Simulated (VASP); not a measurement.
# ZrCd (P4/nmm) in VASP: a series of runs

Runs on ZrCd. Level: PBEsol. Tasks: relaxation of cell and atoms.

All numbers are computed with VASP 6.6.1; they aren't measurements. Logs are shortened: lines on timing, memory, paths and dates and some standing lists are left out, and cuts for length are marked.

## Step 1: The cell of the first run

It takes space group P4/nmm (No. 129, tetragonal). The conventional cell has a = 3.103 Å, b = 3.103 Å, c = 9.073 Å, α = 90.00°, β = 90.00°, γ = 90.00°. Zr (site symmetry 4mm) has 8 Zr at 3.10 to 3.17 Å and 4 Cd at 3.19 Å within 4.1 Å. Within 4.0 Å of Cd (site symmetry 4mm) lie 8 Cd at 3.08 to 3.10 Å and 4 Zr at 3.19 Å.

## Step 2: Relaxation of cell and atoms, PBEsol, target pressure 5 GPa, at which the enthalpy is minimised

INCAR

```
PREC = Accurate
ENCUT = 600
EDIFF = 1E-6
ISMEAR = 1
SIGMA = 0.15
LREAL = False
LASPH = True
NELM = 60
ALGO = Normal
ISIF = 3
LWAVE = False
LCHARG = False
GGA = PS
IBRION = 2
NSW = 60
EDIFFG = -0.01
PSTRESS = 50.0
```

KPOINTS

```
regular mesh
0
Gamma
  7 7 3
```

POSCAR

```
ZrCd
1.0
    3.1028460000      0.0000000000      0.0000000000
    0.0000000000      3.1028460000      0.0000000000
    0.0000000000      0.0000000000      9.0733160000
Zr Cd
2 2
Direct
    0.0000000000      0.5000000000      0.8735440000
    0.5000000000      0.0000000000      0.1264560000
    0.0000000000      0.5000000000      0.3811660000
    0.5000000000      0.0000000000      0.6188340000
```

Potentials or basis: VASP PAW PBE potentials, release 64 (Zr_sv, Cd).

Started as:

```
> cat potpaw_PBE.64/Zr_sv/POTCAR potpaw_PBE.64/Cd/POTCAR > POTCAR
> mpirun -np 1 vasp_std > vasp.out
```

OUTCAR:

```text
PREC = Accurate
   ENCUT = 600
   EDIFF = 1E-6
   ISMEAR = 1
   LREAL = False
   LASPH = True
   NELM = 60
   ISIF = 3
   GGA = PS
   IBRION = 2
   NSW = 60
   EDIFFG = -0.01
   PSTRESS = 50.0

 ion  position               nearest neighbor table
   1  0.000  0.500  0.874-   2 3.17   2 3.17   2 3.17   2 3.17   4 3.19   4 3.19   4 3.19   4 3.19

   2  0.500  0.000  0.126-   1 3.17   1 3.17   1 3.17   1 3.17   3 3.19   3 3.19   3 3.19   3 3.19

   3  0.000  0.500  0.381-   4 3.08   4 3.08   4 3.08   4 3.08   2 3.19   2 3.19   2 3.19   2 3.19

   4  0.500  0.000  0.619-   3 3.08   3 3.08   3 3.08   3 3.08   1 3.19   1 3.19   1 3.19   1 3.19

  LATTYP: Found a simple tetragonal cell.
 ALAT       =     3.1028460000
 C/A-ratio  =     2.9241915325

  Lattice vectors:

 A1 = (   3.1028460000,   0.0000000000,   0.0000000000)
 A2 = (   0.0000000000,   3.1028460000,   0.0000000000)
 A3 = (   0.0000000000,   0.0000000000,   9.0733160000)

Analysis of symmetry for initial positions (statically):
=====================================================================
 Subroutine PRICEL returns:
 Original cell was already a primitive cell.

 Routine SETGRP: Setting up the symmetry group for a
 simple tetragonal supercell.

 Subroutine GETGRP returns: Found 16 space group operations
 (whereof  8 operations were pure point group operations)
 out of a pool of 16 trial point group operations.

The static configuration has the point symmetry D_2d.
 The point group associated with its full space group is D_4h.

Analysis of symmetry for dynamics (positions and initial velocities):
=====================================================================
 Subroutine PRICEL returns:
 Original cell was already a primitive cell.

 Routine SETGRP: Setting up the symmetry group for a
 simple tetragonal supercell.

 Subroutine GETGRP returns: Found 16 space group operations
 (whereof  8 operations were pure point group operations)
 out of a pool of 16 trial point group operations.

The dynamic configuration has the point symmetry D_2d.
 The point group associated with its full space group is D_4h.

 Subroutine INISYM returns: Found 16 space group operations
 (whereof  8 operations are pure point group operations),
 and found     1 'primitive' translations

----------------------------------------------------------------------------------------

                                     Primitive cell

  volume of cell :      87.3547

  direct lattice vectors                    reciprocal lattice vectors
     3.102846000  0.000000000  0.000000000     0.322284767  0.000000000  0.000000000
     0.000000000  3.102846000  0.000000000     0.000000000  0.322284767  0.000000000
     0.000000000  0.000000000  9.073316000     0.000000000  0.000000000  0.110213289

  length of vectors
     3.102846000  3.102846000  9.073316000     0.322284767  0.322284767  0.110213289

  position of ions in fractional coordinates (direct lattice)
     0.000000000  0.500000000  0.873544000
     0.500000000  0.000000000  0.126456000
     0.000000000  0.500000000  0.381166000
     0.500000000  0.000000000  0.618834000

  ion indices of the primitive-cell ions
   primitive index   ion index
                 1           1
                 2           2
                 3           3
                 4           4

----------------------------------------------------------------------------------------

 KPOINTS: regular mesh

Automatic generation of k-mesh.
 Grid dimensions read from file:
 generate k-points for:    7    7    3

 Generating k-lattice:

  Cartesian coordinates                     Fractional coordinates (reciprocal lattice)
     0.046040681  0.000000000  0.000000000     0.142857143  0.000000000  0.000000000
     0.000000000  0.046040681  0.000000000     0.000000000  0.142857143  0.000000000
     0.000000000  0.000000000  0.036737763     0.000000000  0.000000000  0.333333333

  Length of vectors
     0.046040681  0.046040681  0.036737763

  Shift w.r.t. Gamma in fractional coordinates (k-lattice)
     0.000000000  0.000000000  0.000000000

 Subroutine IBZKPT returns following result:
 ===========================================

 Found     20 irreducible k-points:

 Following reciprocal coordinates:
            Coordinates               Weight
  0.000000  0.000000  0.000000      1.000000
  0.142857  0.000000  0.000000      4.000000
  0.285714  0.000000  0.000000      4.000000
  0.428571  0.000000  0.000000      4.000000
  0.142857  0.142857  0.000000      4.000000
  0.285714  0.142857  0.000000      8.000000
[... 12 lines left out ...]
  0.428571  0.285714  0.333333     16.000000
  0.428571  0.428571  0.333333      8.000000
   k-points           NKPTS =     20   k-points in BZ     NKDIM =     20   number of bands    NBANDS=     28
   number of dos      NEDOS =    301   number of ions     NIONS =      4
   total plane-waves  NPLWV =  56448
   dimension x,y,z NGX =    28 NGY =   28 NGZ =   72
   dimension x,y,z NGXF=    56 NGYF=   56 NGZF=  144
   ions per type =               2   2
   NGX,Y,Z   is equivalent  to a cutoff of  15.00, 15.00, 13.19 a.u.
   NGXF,Y,Z  is equivalent  to a cutoff of  30.00, 30.00, 26.38 a.u.
 SYSTEM =  unknown system
   PREC   = accura    normal or accurate (medium, high low for compatibility)
   ISTART =      0    job   : 0-new  1-cont  2-samecut
   ICHARG =      2    charge: 1-file 2-atom 10-const
   ISPIN  =      1    spin polarized calculation?
   LNONCOLLINEAR =      F non collinear calculations
   LSORBIT =      F    spin-orbit coupling
   LASPH  =      T    aspherical Exc in radial PAW
   ENCUT  =  600.0 eV  44.10 Ry    6.64 a.u.   6.20  6.20 18.12*2*pi/ulx,y,z
   NELM   =     60;   NELMIN=  2; NELMDL= -5     # of ELM steps
   EDIFF  = 0.1E-05   stopping-criterion for ELM
   LREAL  =      F    real-space projection
   EDIFFG = -.1E-01   stopping-criterion for IOM
   NSW    =     60    number of steps for IOM
   IBRION =      2    ionic relax: 0-MD 1-quasi-New 2-CG
   NFREE  =      1    steps in history (QN), initial steepest desc. (CG)
   ISIF   =      3    stress and relaxation
   ISYM   =      2    0-nonsym 1-usesym 2-fastsym
   POTIM  = 0.5000    time-step for ionic-motion
   TEBEG  =    0.0;   TEEND  =   0.0 temperature during run
   PSTRESS=   50.0 pullay stress
   NELECT =      48.0000    total number of electrons
   NUPDOWN=      -1.0000    fix difference up-down
   EMIN   =  10.00;   EMAX   =-10.00  energy-range for DOS
   EFERMI =   0.00;   METHOD = LEGACY
   ISMEAR =     1;   SIGMA  =   0.15  broadening in eV -4-tet -1-fermi 0-gaus
   EFERMI_NEDOS =   21; number of points for ismear=-14 and -15
   IALGO  =     38    algorithm
   IMIX   =      4    mixing-type and parameters
     AMIX     =   0.40;   BMIX     =  1.00
     AMIX_MAG =   1.60;   BMIX_MAG =  1.00
  volume/ion in A,a.u.               =      21.84       147.37
  Fermi-wavevector in a.u.,A,eV,Ry     =   1.340890  2.533914 24.463077  1.797985
  Thomas-Fermi vector in A             =   2.469167
   LORBIT       =      0    0 simple, 1 ext, 2 COOP (PROOUT), +10 PAW based schemes
   GGA     = PS    functional components
   LHFCALC =     F    Hartree Fock is set to
   AEXX    =    0.0000 exact exchange contribution
   IVDW    =     0    specifies the selected vdW correction
   LEPSILON=     F    determine dielectric tensor
   LRPA    =     F    only Hartree local field effects (RPA)
 conjugate gradient relaxation of ions
 non-spin polarized calculation
 Methfessel and Paxton  Order N= 1 SIGMA  =   0.15
  energy-cutoff  :      600.00
  volume of cell :       87.35
 maximum number of plane-waves:      2932
 NGX is ok and might be reduce to    28
   NGX = 13   NGY = 13   NGZ = 37

--------------------------------------- Ionic step        1  -------------------------------------------

 number of electron      48.0000007 magnetization

 Free energy of the ion-electron system (eV)
  ---------------------------------------------------
  ext. energy  EPLUGINS =         0.00000000
  ---------------------------------------------------
  free energy    TOTEN  =       -21.11800030 eV

  energy without entropy =      -21.11019934  energy(sigma->0) =      -21.11539998

------------------------ aborting loop because EDIFF is reached ----------------------------------------

  FORCE on cell =-STRESS in cart. coord.  units (eV):
  Direction    XX          YY          ZZ          XY          YZ          ZX
  --------------------------------------------------------------------------------------
  -------------------------------------------------------------------------------------
  Total       -1.3818798     -1.3818798     -2.0254814      0.0000000      0.0000000      0.0000000
  in kB      -25.3451216    -25.3451216    -37.1494479      0.0000000      0.0000000      0.0000000
  external PRESSURE =     -79.2798971 kB  Pullay stress =      50.0000000 kB

 VOLUME and BASIS-vectors are now :
 -----------------------------------------------------------------------------
  energy-cutoff  :      600.00
  volume of cell :       87.35
      direct lattice vectors                 reciprocal lattice vectors
     3.102846000  0.000000000  0.000000000     0.322284767  0.000000000  0.000000000
     0.000000000  3.102846000  0.000000000     0.000000000  0.322284767  0.000000000
     0.000000000  0.000000000  9.073316000     0.000000000  0.000000000  0.110213289
[... 81 lines left out ...]
 POSITION                                       TOTAL-FORCE (eV/Angst)
 -----------------------------------------------------------------------------------
     -0.00000      1.51248      7.69769         0.000000      0.000000     -0.147922
      1.51248      0.00000      1.11221        -0.000000      0.000000      0.147922
     -0.00000      1.51248      3.35661        -0.000000      0.000000      0.043899
      1.51248      0.00000      5.45328         0.000000      0.000000     -0.043899
 -----------------------------------------------------------------------------------
    total drift:                                0.000000      0.000000      0.000000

  FREE ENERGIE OF THE ION-ELECTRON SYSTEM (eV)
  ---------------------------------------------------
  free  energy   TOTEN  =       -21.0897946790 eV

  energy  without entropy=      -21.0839440803  energy(sigma->0) =      -21.08784448

  enthalpy is  TOTEN    =       -18.5740272747 eV   P V=        2.5157674043

[... ionic steps 4 to 7 ...]

--------------------------------------- Ionic step        8  -------------------------------------------

 number of electron      47.9999993 magnetization

------------------------ aborting loop because EDIFF is reached ----------------------------------------

  FORCE on cell =-STRESS in cart. coord.  units (eV):
  Direction    XX          YY          ZZ          XY          YZ          ZX
  --------------------------------------------------------------------------------------
  -------------------------------------------------------------------------------------
  Total        2.4609804      2.4609804      2.3714215      0.0000000      0.0000000      0.0000000
  in kB       48.9576456     48.9576456     47.1760007      0.0000000      0.0000000      0.0000000
  external PRESSURE =      -1.6362361 kB  Pullay stress =      50.0000000 kB

 VOLUME and BASIS-vectors are now :
 -----------------------------------------------------------------------------
  energy-cutoff  :      600.00
  volume of cell :       80.54
      direct lattice vectors                 reciprocal lattice vectors
     3.030058283  0.000000000 -0.000000000     0.330026655  0.000000000 -0.000000000
     0.000000000  3.030058283  0.000000000     0.000000000  0.330026655  0.000000000
     0.000000000  0.000000000  8.771952166     0.000000000  0.000000000  0.113999710
[... 50 lines left out ...]
  FREE ENERGIE OF THE ION-ELECTRON SYSTEM (eV)
  ---------------------------------------------------
  free  energy   TOTEN  =       -21.0825368221 eV

  energy  without entropy=      -21.0785917834  energy(sigma->0) =      -21.08122181

  enthalpy is  TOTEN    =       -18.5770539291 eV   P V=        2.5054828930

--------------------------------------- Ionic step       10  -------------------------------------------

 number of electron      47.9999992 magnetization

 Free energy of the ion-electron system (eV)
  ---------------------------------------------------
  ext. energy  EPLUGINS =         0.00000000
  ---------------------------------------------------
  free energy    TOTEN  =       -21.08636793 eV

  energy without entropy =      -21.08221533  energy(sigma->0) =      -21.08498373

 E-fermi :   6.8315     XC(G=0): -11.7724

 val. band max:        6.7847952589   @ k =   0.4286   0.0000   0.3333
 cond. band min:       6.8364726442   @ k =   0.4286   0.1429   0.3333
 fundamental gap:      0.0516773853
 Fermi energy:         6.8314794805

 k-point     1 :       0.0000    0.0000    0.0000
  band No.  band energies     occupation
      1     -41.6681      2.00000
      2     -41.5322      2.00000
      3     -20.0700      2.00000
      4     -19.4378      2.00000
      5     -19.3458      2.00000
      6     -19.3458      2.00000
[... 20 lines left out ...]
     27       8.8721     -0.00000
[... 610 lines left out ...]
 POSITION                                       TOTAL-FORCE (eV/Angst)
 -----------------------------------------------------------------------------------
      0.00000      1.51489      7.63640         0.000000      0.000000      0.000136
      1.51489      0.00000      1.12264        -0.000000      0.000000     -0.000136
      0.00000      1.51489      3.34654        -0.000000      0.000000     -0.000521
      1.51489      0.00000      5.41250         0.000000      0.000000      0.000521
 -----------------------------------------------------------------------------------
    total drift:                                0.000000      0.000000      0.000000

  FREE ENERGIE OF THE ION-ELECTRON SYSTEM (eV)
  ---------------------------------------------------
  free  energy   TOTEN  =       -21.0863679270 eV

  energy  without entropy=      -21.0822153330  energy(sigma->0) =      -21.08498373

  enthalpy is  TOTEN    =       -18.5771535616 eV   P V=        2.5092143653

 reached required accuracy - stopping structural energy minimisation
```

It took 3.9 min on 1 thread of AMD EPYC 9R45 (Zen 5), shared host; peak memory 0.24 GiB.

Results:

| Item | Value |
| --- | --- |
| Free energy | -21.0864 eV |
| Relaxed volume | 20.10 Å³/atom |
| Relaxed cell | a = 3.030 Å, b = 3.030 Å, c = 8.759 Å, α = 90.00°, β = 90.00°, γ = 90.00° |
| Space group after relaxing (to 0.1 Å) | P4/nmm (No. 129) |
| Energy change on relaxing (the run minimises the enthalpy) | +7.9 meV/atom |
| Ionic steps | 10 |
| Pressure after relaxing | 5.0 GPa |
| Band gap on the k mesh | zero (bands 24 and 25 overlap by 0.37 eV) |

Step by step:
```
step  energy change (eV)  largest force (eV/Å)  pressure (GPa)  volume (Å³)
   1              0.0000                0.0832           -2.93        87.35
   2              0.4146                0.3980           15.62        74.39
   3              0.0282                0.1479            4.84        80.61
   4              0.0323                0.1531            5.02        80.48
   5              0.0327                0.0736            5.06        80.42
   6              0.0344                0.0380            5.09        80.34
   7              0.0300                0.0159            4.92        80.46
   8              0.0276                0.0136            4.84        80.54
   9              0.0355                0.0121            5.20        80.28
  10              0.0316                0.0005            5.02        80.40
```

Final structure:
```yaml
crystal:
  lattice:
    - [3.02978, 0.00000, 0.00000]
    - [0.00000, 3.02978, 0.00000]
    - [0.00000, 0.00000, 8.75904]
  atoms:
    - { symbol: Zr, position: [0.00000, 0.50000, 0.87183] }
    - { symbol: Zr, position: [0.50000, 0.00000, 0.12817] }
    - { symbol: Cd, position: [0.00000, 0.50000, 0.38207] }
    - { symbol: Cd, position: [0.50000, 0.00000, 0.61793] }
```

Levels at points of the mesh, in eV from the Fermi level:
```tsv
k point	band 21	band 22	band 23	band 24	band 25	band 26	band 27	band 28
(0.00, 0.00, 0.00)	-4.38	-2.13	-1.86	-0.35	0.95	2.01	2.04	2.04
```

Caveat: the cell is relaxed towards a set pressure, so the run minimises the enthalpy, not the energy; the PAW data sets were made with another functional, which shifts forces and pressure a little.

[end of part 1 of 2]

The gap in the log of VASP goes by the Fermi energy; the results here count the filled bands.